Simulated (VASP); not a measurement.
# A single sheet of MoS2: what the settings do to the level below the vacuum, part 2 of 2

Aim: find which settings matter for a slab model of a single sheet of MoS2, and what they cost.

VASP 6.6.1, plane waves and PAW; the level of theory is named at each step.

So far. Step 18 (Another level, functional optB88-vdW, disp nonlocal): Against the base run its depth below the vacuum changes by +0.27 eV. Step 19 (Another level, functional r2SCAN, disp none): Against the base run its depth below the vacuum changes by +0.20 eV.

## Step 20: Side by side

Times are for 4 MPI ranks of AMD EPYC 7R43, shared host. The runs compared:

```
no.  functional  highest filled level below the vacuum (eV)   time  memory (GiB)
  1         LDA                                       6.166  4.6 s          0.43
  2      PBEsol                                       5.952    6 s          0.47
  3        RPBE                                       5.823  5.8 s          0.47
  4  optB88-vdW                                       6.188   28 s           1.0
  5      r2SCAN                                       6.113   17 s          0.49
```

## Step 21: With spin orbit coupling

This step: PBE, spin-orbit coupling, no spin polarisation; plane waves and PAW (S, Mo) (VASP 6.6.1).

For heavy elements spin-orbit coupling shifts the highest filled levels.

INCAR reads:

```
SYSTEM = MoS2
PREC = Normal
ENCUT = 350
EDIFF = 1E-06
NELM = 120
ISMEAR = 0
SIGMA = 0.05
LREAL = .FALSE.
ALGO = Normal
GGA = PE
LNONCOLLINEAR = .TRUE.
MAGMOM = 0 0 0 0 0 0 0 0 0
NBANDS = 30
GGA_COMPAT = .FALSE.
LASPH = .TRUE.
LSORBIT = .TRUE.
LMAXMIX = 4
LORBIT = 11
LWAVE = .FALSE.
LCHARG = .FALSE.
KPAR = 4
IDIPOL = 3
LDIPOL = .TRUE.
DIPOL = 0.5 0.5 0.5
LVHAR = .TRUE.
LVACPOTAV = .TRUE.
```

POSCAR reads:

```
MoS2
1.0
    3.1600000000      0.0000000000      0.0000000000
   -1.5800000000      2.7366402760      0.0000000000
    0.0000000000      0.0000000000     18.0811500000
S Mo
2 1
Direct
    0.0000000000      0.0000000000      0.5852033750
    0.0000000000      0.0000000000      0.4147966250
    0.6666666670      0.3333333330      0.4998299330
```

KPOINTS reads:

```
Automatic mesh
0
Gamma
9 9 1
0 0 0
```

The projector-augmented-wave data sets are S and Mo (PBE family, release 64).

On the command line:

```console
mpirun -np 4 vasp_ncl
```

Wall time 28 s (4 MPI ranks of AMD EPYC 7R43, shared host); peak memory 0.96 GiB; 1.8 min of CPU time.

This step gave:

```
electronic cycles                                 : 24
free energy (TOTEN)                               : -21.79 eV
Fermi energy                                      : -1.847 eV
dipole moment                                     : 0, 0, -2.50e-4 e·Å
vacuum levels                                     : 3.784, 3.789 eV
ionisation potentials of the upper and lower face : 5.877, 5.882 eV
electron affinities of the upper and lower face   : 4.246, 4.251 eV
highest filled level below the vacuum             : 5.877 eV
gap on the k-mesh                                 : 1.631 eV
least direct gap on the k-mesh                    : 1.631 eV
```

Against the base run its depth below the vacuum changes by -0.04 eV.

## Step 22: Cost and result by level

Times are for 4 MPI ranks of AMD EPYC 7R43, shared host. The runs compared:

```
no.                       run  electronic cycles  bands  irreducible k-points  free energy (TOTEN) (eV)  eigenvalues first band   time  memory (GiB)
  1                  base run                 22     15                    12                    -21.77                       1  6.4 s          0.47
  2    series over the cutoff                 22     15                    12                    -21.69                       1  4.4 s          0.41
  3    series over the cutoff                 23     15                    12                    -21.75                       1    6 s          0.43
  4  series over the smearing                 22     15                    12                    -21.77                       1    6 s          0.47
  5  series over the smearing                 22     15                    12                    -21.77                       1    6 s          0.47
  6  with spin orbit coupling                 24     30                    19                    -21.79                       7   28 s          0.96
```

## Step 23: All runs together

This step: slab, study of settings, base PBE; plane waves and PAW (VASP 6.6.1).

Derived from the runs above.

This step gave:

```yaml
highest_filled_level_below_the_vacuum: 5.916 eV
```

Energies of other functionals are not comparable and are left out. All runs:

```
change from the base run  level below the vacuum (eV)  shift (eV)  energy change (meV/atom)  core seconds
                    base                        5.916           0                         0          25.6
              mesh 3 x 3                        5.878      -0.037                     -14.4          14.4
              mesh 6 x 6                        5.915           0                       0.5          21.6
            mesh 12 x 12                        5.916           0                         0            32
              vacuum 5 A                            -           -                        11          12.8
              vacuum 8 A                        5.901      -0.015                      -0.1          17.6
             vacuum 24 A                        5.917       0.001                       0.1          35.2
           cutoff 210 eV                        5.892      -0.023                      26.7          17.6
           cutoff 280 eV                        5.915           0                         7            24
        smearing 0.02 eV                        5.916           0                         0            24
         smearing 0.4 eV                        5.916           0                         0            24
                     LDA                        6.165        0.25                         -          18.4
                  PBEsol                        5.952       0.037                         -            24
                    RPBE                        5.823      -0.093                         -          23.2
              optB88-vdW                        6.188       0.272                         -           112
                  r2SCAN                        6.113       0.197                         -          69.6
     spin-orbit coupling                        5.877      -0.038                         -           112
```

## Step 24: What came out

```json
{
 "highest filled level below the vacuum": "5.92 eV"
}
```

**Reading.** The base run puts the highest filled level 5.92 eV below the vacuum at the upper face. Among the meshes tried the largest shift is -0.04 eV (mesh 3 x 3, at 0.56 times the cost). Among the vacuum widths the largest shift is -0.01 eV (vacuum 8 A, at 0.69 times the cost). Among the lower cutoffs the largest shift is -0.02 eV (cutoff 210 eV, at 0.69 times the cost). The smearing widths shift it by about 0.01 eV or less. With vacuum 5 A the program printed no vacuum level, so no level is given there, and the line on vacuum widths holds for the others alone. The functionals span 0.36 eV, from RPBE to optB88-vdW. The program warns that it found no field-free region at its default tolerance, also in runs whose level could not be checked against a flat part of the potential; that adds doubt to those levels. The thickness of the slab was not varied, and the small cell can't reconstruct. Costs come from a shared host, and the base run also writes a finer density of states, so small ratios mean little. All runs hold the atoms as cut and share one family of PAW data sets, so relaxation and each functional's own lattice are left out.

[Lines on the potential files, build, host, timing and source positions are cut from VASP's logs without a mark.]

[Logs are printed without paths, hosts, clocks, repeated set-up lines and the standing remarks that a program may print on its own settings, such as how far it seeks lower states.]

[Hosts, paths, dates, database ids (printed as entryN), source tags and the programs' standing remarks are cut or masked in the printed files.]

[In band tables of VASP the shares of atoms and orbitals are scaled to a sum of 1 inside the atoms' spheres.]

[Runs that stopped without an error message from VASP are left out.]
